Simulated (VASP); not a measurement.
# Ca3PbO (Pm-3m) in VASP: a series of runs

Runs on Ca3PbO. Level: r2SCAN. Tasks: single point.

All numbers are computed with VASP 6.6.1; they aren't measurements. Logs are shortened: lines on timing, memory, paths and dates and some standing lists are left out, and cuts for length are marked.

## (1) The cell of the first run

Symmetry: Pm-3m, No. 221, cubic system. Conventional cell: a = 4.847 Å, b = 4.847 Å, c = 4.847 Å, α = 90.00°, β = 90.00°, γ = 90.00°. Within 3.2 Å of Ca (site symmetry 4/mmm) lie 2 O at 2.42 Å. Within 4.5 Å of Pb (site symmetry m-3m) lie 12 Ca at 3.43 Å and 8 O at 4.20 Å. Within 3.2 Å of O (site symmetry m-3m) lie 6 Ca at 2.42 Å.

## (2) Single point, r2SCAN

The input, POSCAR:

```
Ca3PbO
1.0
    4.8470000000      0.0000000000      0.0000000000
    0.0000000000      4.8470000000      0.0000000000
    0.0000000000      0.0000000000      4.8470000000
Ca Pb O
3 1 1
Direct
    0.0000000000      0.5000000000      0.5000000000
    0.5000000000      0.0000000000      0.5000000000
    0.5000000000      0.5000000000      0.0000000000
    0.0000000000      0.0000000000      0.0000000000
    0.5000000000      0.5000000000      0.5000000000
```

The input, INCAR.step1:

```
SYSTEM = Ca3PbO
PREC = Accurate
ENCUT = 520
ISMEAR = 1
SIGMA = 0.5
LREAL = .FALSE.
LASPH = .TRUE.
NELM = 60
NBANDS = 33
GGA = PE
ALGO = Normal
EDIFF = 1E-4
LWAVE = .TRUE.
LCHARG = .FALSE.
```

The input, INCAR.step2:

```
SYSTEM = Ca3PbO
PREC = Accurate
ENCUT = 520
EDIFF = 1E-6
ISMEAR = 1
SIGMA = 0.5
LREAL = .FALSE.
LASPH = .TRUE.
NELM = 60
ALGO = Normal
ISIF = 2
LWAVE = .FALSE.
LCHARG = .FALSE.
METAGGA = R2SCAN
LMIXTAU = .TRUE.
NBANDS = 33
ISTART = 1
```

The input, KPOINTS:

```
Automatic mesh
0
G
  5 5 5
  0 0 0
```

Potentials or basis: VASP PAW PBE potentials, release 64 (Ca_sv, Pb_d, O).

Launch:

```sh
$ cat potpaw_PBE.64/Ca_sv/POTCAR potpaw_PBE.64/Pb_d/POTCAR potpaw_PBE.64/O/POTCAR > POTCAR
$ cp INCAR.step1 INCAR
$ mpirun -np 1 vasp_std > vasp.out
$ cp INCAR.step2 INCAR
$ mpirun -np 1 vasp_std > vasp.out
```

OUTCAR:

```text
SYSTEM = Ca3PbO
   PREC = Accurate
   ENCUT = 520
   EDIFF = 1E-6
   ISMEAR = 1
   LREAL = .FALSE.
   LASPH = .TRUE.
   NELM = 60
   ISIF = 2
   METAGGA = R2SCAN
   ISTART = 1

 ion  position               nearest neighbor table
   1  0.000  0.500  0.500-   5 2.42   5 2.42   4 3.43   4 3.43   4 3.43   4 3.43
   2  0.500  0.000  0.500-   5 2.42   5 2.42   4 3.43   4 3.43   4 3.43   4 3.43
   3  0.500  0.500  0.000-   5 2.42   5 2.42   4 3.43   4 3.43   4 3.43   4 3.43
   4  0.000  0.000  0.000-   1 3.43   2 3.43   3 3.43   1 3.43   2 3.43   1 3.43   3 3.43   1 3.43
                             2 3.43   3 3.43   2 3.43   3 3.43
   5  0.500  0.500  0.500-   1 2.42   2 2.42   3 2.42   3 2.42   2 2.42   1 2.42

  LATTYP: Found a simple cubic cell.
 ALAT       =     4.8470000000

  Lattice vectors:

 A1 = (   4.8470000000,   0.0000000000,   0.0000000000)
 A2 = (   0.0000000000,   4.8470000000,   0.0000000000)
 A3 = (   0.0000000000,   0.0000000000,   4.8470000000)

Analysis of symmetry for initial positions (statically):
=====================================================================
 Subroutine PRICEL returns:
 Original cell was already a primitive cell.

 Routine SETGRP: Setting up the symmetry group for a
 simple cubic supercell.

 Subroutine GETGRP returns: Found 48 space group operations
 (whereof 48 operations were pure point group operations)
 out of a pool of 48 trial point group operations.

The static configuration has the point symmetry O_h .

Analysis of symmetry for dynamics (positions and initial velocities):
=====================================================================
 Subroutine PRICEL returns:
 Original cell was already a primitive cell.

 Routine SETGRP: Setting up the symmetry group for a
 simple cubic supercell.

 Subroutine GETGRP returns: Found 48 space group operations
 (whereof 48 operations were pure point group operations)
 out of a pool of 48 trial point group operations.

The dynamic configuration has the point symmetry O_h .

 Subroutine INISYM returns: Found 48 space group operations
 (whereof 48 operations are pure point group operations),
 and found     1 'primitive' translations

----------------------------------------------------------------------------------------

                                     Primitive cell

  volume of cell :     113.8726

  direct lattice vectors                    reciprocal lattice vectors
     4.847000000  0.000000000  0.000000000     0.206313183  0.000000000  0.000000000
     0.000000000  4.847000000  0.000000000     0.000000000  0.206313183  0.000000000
     0.000000000  0.000000000  4.847000000     0.000000000  0.000000000  0.206313183

  length of vectors
     4.847000000  4.847000000  4.847000000     0.206313183  0.206313183  0.206313183

  position of ions in fractional coordinates (direct lattice)
     0.000000000  0.500000000  0.500000000
     0.500000000  0.000000000  0.500000000
     0.500000000  0.500000000  0.000000000
     0.000000000  0.000000000  0.000000000
     0.500000000  0.500000000  0.500000000

  ion indices of the primitive-cell ions
   primitive index   ion index
                 1           1
                 2           2
                 3           3
                 4           4
                 5           5

----------------------------------------------------------------------------------------

 KPOINTS: Automatic mesh

Automatic generation of k-mesh.
 Grid dimensions read from file:
 generate k-points for:    5    5    5

 Generating k-lattice:

  Cartesian coordinates                     Fractional coordinates (reciprocal lattice)
     0.041262637  0.000000000  0.000000000     0.200000000  0.000000000  0.000000000
     0.000000000  0.041262637  0.000000000     0.000000000  0.200000000  0.000000000
     0.000000000  0.000000000  0.041262637     0.000000000  0.000000000  0.200000000

  Length of vectors
     0.041262637  0.041262637  0.041262637

  Shift w.r.t. Gamma in fractional coordinates (k-lattice)
     0.000000000  0.000000000  0.000000000

 Subroutine IBZKPT returns following result:
 ===========================================

 Found     10 irreducible k-points:

 Following reciprocal coordinates:
            Coordinates               Weight
  0.000000  0.000000  0.000000      1.000000
  0.200000  0.000000  0.000000      6.000000
  0.400000  0.000000  0.000000      6.000000
  0.200000  0.200000  0.000000     12.000000
  0.400000  0.200000  0.000000     24.000000
  0.400000  0.400000  0.000000     12.000000
  0.200000  0.200000  0.200000      8.000000
  0.400000  0.200000  0.200000     24.000000
  0.400000  0.400000  0.200000     24.000000
  0.400000  0.400000  0.400000      8.000000
   k-points           NKPTS =     10   k-points in BZ     NKDIM =     10   number of bands    NBANDS=     33
   number of dos      NEDOS =    301   number of ions     NIONS =      5
   total plane-waves  NPLWV =  46656
   dimension x,y,z NGX =    36 NGY =   36 NGZ =   36
   dimension x,y,z NGXF=    72 NGYF=   72 NGZF=   72
   ions per type =               3   1   1
   NGX,Y,Z   is equivalent  to a cutoff of  12.35, 12.35, 12.35 a.u.
   NGXF,Y,Z  is equivalent  to a cutoff of  24.70, 24.70, 24.70 a.u.
 SYSTEM =  Ca3PbO
   PREC   = accura    normal or accurate (medium, high low for compatibility)
   ISTART =      1    job   : 0-new  1-cont  2-samecut
   ICHARG =      0    charge: 1-file 2-atom 10-const
   ISPIN  =      1    spin polarized calculation?
   LNONCOLLINEAR =      F non collinear calculations
   LSORBIT =      F    spin-orbit coupling
   LASPH  =      T    aspherical Exc in radial PAW
   ENCUT  =  520.0 eV  38.22 Ry    6.18 a.u.   9.01  9.01  9.01*2*pi/ulx,y,z
   NELM   =     60;   NELMIN=  2; NELMDL=  0     # of ELM steps
   EDIFF  = 0.1E-05   stopping-criterion for ELM
   LREAL  =      F    real-space projection
   EDIFFG = 0.1E-04   stopping-criterion for IOM
   NSW    =      0    number of steps for IOM
   IBRION =     -1    ionic relax: 0-MD 1-quasi-New 2-CG
   NFREE  =      0    steps in history (QN), initial steepest desc. (CG)
   ISIF   =      2    stress and relaxation
   ISYM   =      2    0-nonsym 1-usesym 2-fastsym
   POTIM  = 0.5000    time-step for ionic-motion
   TEBEG  =    0.0;   TEEND  =   0.0 temperature during run
   PSTRESS=    0.0 pullay stress
   NELECT =      50.0000    total number of electrons
   NUPDOWN=      -1.0000    fix difference up-down
   EMIN   =  10.00;   EMAX   =-10.00  energy-range for DOS
   EFERMI =   0.00;   METHOD = LEGACY
   ISMEAR =     1;   SIGMA  =   0.50  broadening in eV -4-tet -1-fermi 0-gaus
   EFERMI_NEDOS =   21; number of points for ismear=-14 and -15
   IALGO  =     38    algorithm
   IMIX   =      4    mixing-type and parameters
     AMIX     =   0.40;   BMIX     =  1.00
     AMIX_MAG =   1.60;   BMIX_MAG =  1.00
  volume/ion in A,a.u.               =      22.77       153.69
  Fermi-wavevector in a.u.,A,eV,Ry     =   1.244300  2.351386 21.065667  1.548283
  Thomas-Fermi vector in A             =   2.378573
   LORBIT       =      0    0 simple, 1 ext, 2 COOP (PROOUT), +10 PAW based schemes
   METAGGA = R2SCAN    functional components
   LHFCALC =     F    Hartree Fock is set to
   AEXX    =    0.0000 exact exchange contribution
   IVDW    =     0    specifies the selected vdW correction
   LEPSILON=     F    determine dielectric tensor
   LRPA    =     F    only Hartree local field effects (RPA)
 non-spin polarized calculation
 Methfessel and Paxton  Order N= 1 SIGMA  =   0.50
  energy-cutoff  :      520.00
  volume of cell :      113.87
 maximum number of plane-waves:      3084
   NGX = 19   NGY = 19   NGZ = 19

 number of electron      50.0000002 magnetization

 Free energy of the ion-electron system (eV)
  ---------------------------------------------------
  ext. energy  EPLUGINS =         0.00000000
  ---------------------------------------------------
  free energy    TOTEN  =       -92.14630774 eV

  energy without entropy =      -92.16740241  energy(sigma->0) =      -92.15333930

 E-fermi :   5.3508     XC(G=0): -10.2910

 val. band max:        5.2791210285   @ k =   0.0000   0.0000   0.0000
 cond. band min:       5.4821977469   @ k =   0.0000   0.0000   0.0000
 fundamental gap:      0.2030767185
 Fermi energy:         5.3507591231

 k-point     1 :       0.0000    0.0000    0.0000
  band No.  band energies     occupation
      1     -38.0334      2.00000
      2     -37.9542      2.00000
      3     -37.9542      2.00000
      4     -18.3554      2.00000
      5     -18.3554      2.00000
      6     -18.3554      2.00000
[... 25 lines left out ...]
     32       9.1106     -0.00000
     33       9.1106     -0.00000

 k-point     2 :       0.2000    0.0000    0.0000
  band No.  band energies     occupation
      1     -38.0267      2.00000
      2     -37.9606      2.00000
      3     -37.9541      2.00000
      4     -18.3580      2.00000
      5     -18.3364      2.00000
      6     -18.3364      2.00000
[... 25 lines left out ...]
     32       8.8433     -0.00000
     33       9.3427     -0.00000

 k-point     3 :       0.4000    0.0000    0.0000
  band No.  band energies     occupation
      1     -38.0111      2.00000
      2     -37.9756      2.00000
      3     -37.9539      2.00000
      4     -18.3586      2.00000
      5     -18.2972      2.00000
      6     -18.2972      2.00000
[... 25 lines left out ...]
     32       8.3752     -0.00000
     33       9.2447     -0.00000

 k-point     4 :       0.2000    0.2000    0.0000
  band No.  band energies     occupation
      1     -38.0204      2.00000
      2     -37.9629      2.00000
      3     -37.9576      2.00000
      4     -18.4317      2.00000
      5     -18.3167      2.00000
      6     -18.2729      2.00000
[... 169 lines left out ...]
     32       9.0847     -0.00000
     33       9.2778     -0.00000

 k-point     9 :       0.4000    0.4000    0.2000
  band No.  band energies     occupation
      1     -37.9904      2.00000
      2     -37.9770      2.00000
      3     -37.9716      2.00000
      4     -18.7543      2.00000
      5     -18.3106      2.00000
      6     -18.2557      2.00000
[... 25 lines left out ...]
     32       8.7282     -0.00000
     33       9.1059     -0.00000

 k-point    10 :       0.4000    0.4000    0.4000
  band No.  band energies     occupation
      1     -37.9845      2.00000
      2     -37.9769      2.00000
      3     -37.9769      2.00000
      4     -18.8949      2.00000
      5     -18.3106      2.00000
      6     -18.3050      2.00000
[... 25 lines left out ...]
     32       8.8662     -0.00000
     33       9.5126     -0.00000

------------------------ aborting loop because EDIFF is reached ----------------------------------------

  FORCE on cell =-STRESS in cart. coord.  units (eV):
  Direction    XX          YY          ZZ          XY          YZ          ZX
  --------------------------------------------------------------------------------------
  -------------------------------------------------------------------------------------
  Total       -0.0560202     -0.0560202     -0.0560202     -0.0000000     -0.0000000      0.0000000
  in kB       -0.7881994     -0.7881994     -0.7881994     -0.0000000     -0.0000000      0.0000000
  external PRESSURE =      -0.7881994 kB  Pullay stress =       0.0000000 kB

 VOLUME and BASIS-vectors are now :
 -----------------------------------------------------------------------------
  energy-cutoff  :      520.00
  volume of cell :      113.87
      direct lattice vectors                 reciprocal lattice vectors
     4.847000000  0.000000000  0.000000000     0.206313183  0.000000000  0.000000000
     0.000000000  4.847000000  0.000000000     0.000000000  0.206313183  0.000000000
     0.000000000  0.000000000  4.847000000     0.000000000  0.000000000  0.206313183

 POSITION                                       TOTAL-FORCE (eV/Angst)
 -----------------------------------------------------------------------------------
      0.00000      2.42350      2.42350         0.000000      0.000000      0.000000
      2.42350      0.00000      2.42350         0.000000      0.000000      0.000000
      2.42350      2.42350      0.00000         0.000000      0.000000      0.000000
      0.00000      0.00000      0.00000         0.000000      0.000000      0.000000
      2.42350      2.42350      2.42350         0.000000      0.000000      0.000000
 -----------------------------------------------------------------------------------
    total drift:                                0.000000      0.000000      0.000000

  FREE ENERGIE OF THE ION-ELECTRON SYSTEM (eV)
  ---------------------------------------------------
  free  energy   TOTEN  =       -92.1463077389 eV

  energy  without entropy=      -92.1674024142  energy(sigma->0) =      -92.15333930
```

It took 99 s on 1 thread of Intel Xeon 6975P-C (Granite Rapids), shared host; peak memory 0.24 GiB.

Results:

```
Free energy            : -92.1463 eV
Pressure               : -0.1 GPa
Band gap on the k mesh : 0.20 eV
```

Levels at points of the mesh, in eV from the valence-band top:
```csv
k point,band 21,band 22,band 23,band 24,band 25,band 26,band 27,band 28,band 29,band 30
"(0.00, 0.00, 0.00)",-4.48,-4.48,0.00,0.00,0.00,0.20,0.20,1.00,1.00,1.00
```

Caveat: the PAW data sets were made with another functional, which shifts forces and pressure a little; spin-orbit coupling is left out, which moves the levels of the heavy elements; an odd mesh through Γ misses points on the zone boundary, where band edges can lie.

## (3) Single point, r2SCAN

POSCAR is that of step 2.

The input, INCAR.step1:

```
SYSTEM = Ca3PbO
  PREC = Accurate
  ENCUT = 520
  ISMEAR = 1
  SIGMA = 0.3
  LREAL = .FALSE.
  LASPH = .TRUE.
  NELM = 100
  NBANDS = 33
  GGA = PE
  ALGO = Normal
  EDIFF = 1E-4
  LWAVE = .TRUE.
  LCHARG = .FALSE.
```

The input, INCAR.step2:

```
SYSTEM = Ca3PbO
  PREC = Accurate
  ENCUT = 520
  EDIFF = 1E-7
  ISMEAR = 1
  SIGMA = 0.3
  LREAL = .FALSE.
  LASPH = .TRUE.
  NELM = 100
  ALGO = Normal
  ISIF = 2
  LWAVE = .FALSE.
  LCHARG = .FALSE.
  METAGGA = R2SCAN
  LMIXTAU = .TRUE.
  NBANDS = 33
  ISTART = 1
```

The input, KPOINTS:

```
regular mesh
0
G
  5 5 5
  0 0 0
```

Potentials or basis: VASP PAW PBE potentials, release 64 (Ca_sv, Pb_d, O).

Launch:

```sh
$ cat potpaw_PBE.64/Ca_sv/POTCAR potpaw_PBE.64/Pb_d/POTCAR potpaw_PBE.64/O/POTCAR > POTCAR
$ cp INCAR.step1 INCAR
$ mpirun -np 1 vasp_std > vasp.out
$ cp INCAR.step2 INCAR
$ mpirun -np 1 vasp_std > vasp.out
```

Wall time 99 s (1 thread of Intel Xeon 6975P-C (Granite Rapids), shared host); peak memory 0.23 GiB.

Results (log left out):

- Free energy: -92.1500 eV
- Pressure: 0.0 GPa
- Band gap on the k mesh: 0.20 eV

Levels at points of the mesh, in eV from the valence-band top:
| k point | band 23 | band 24 | band 25 | band 26 | band 27 | band 28 |
| --- | --- | --- | --- | --- | --- | --- |
| (0.00, 0.00, 0.00) | 0.00 | 0.00 | 0.00 | 0.20 | 0.20 | 1.00 |

Caveat: the PAW data sets were made with another functional, which shifts forces and pressure a little; spin-orbit coupling is left out, which moves the levels of the heavy elements; an odd mesh through Γ misses points on the zone boundary, where band edges can lie.
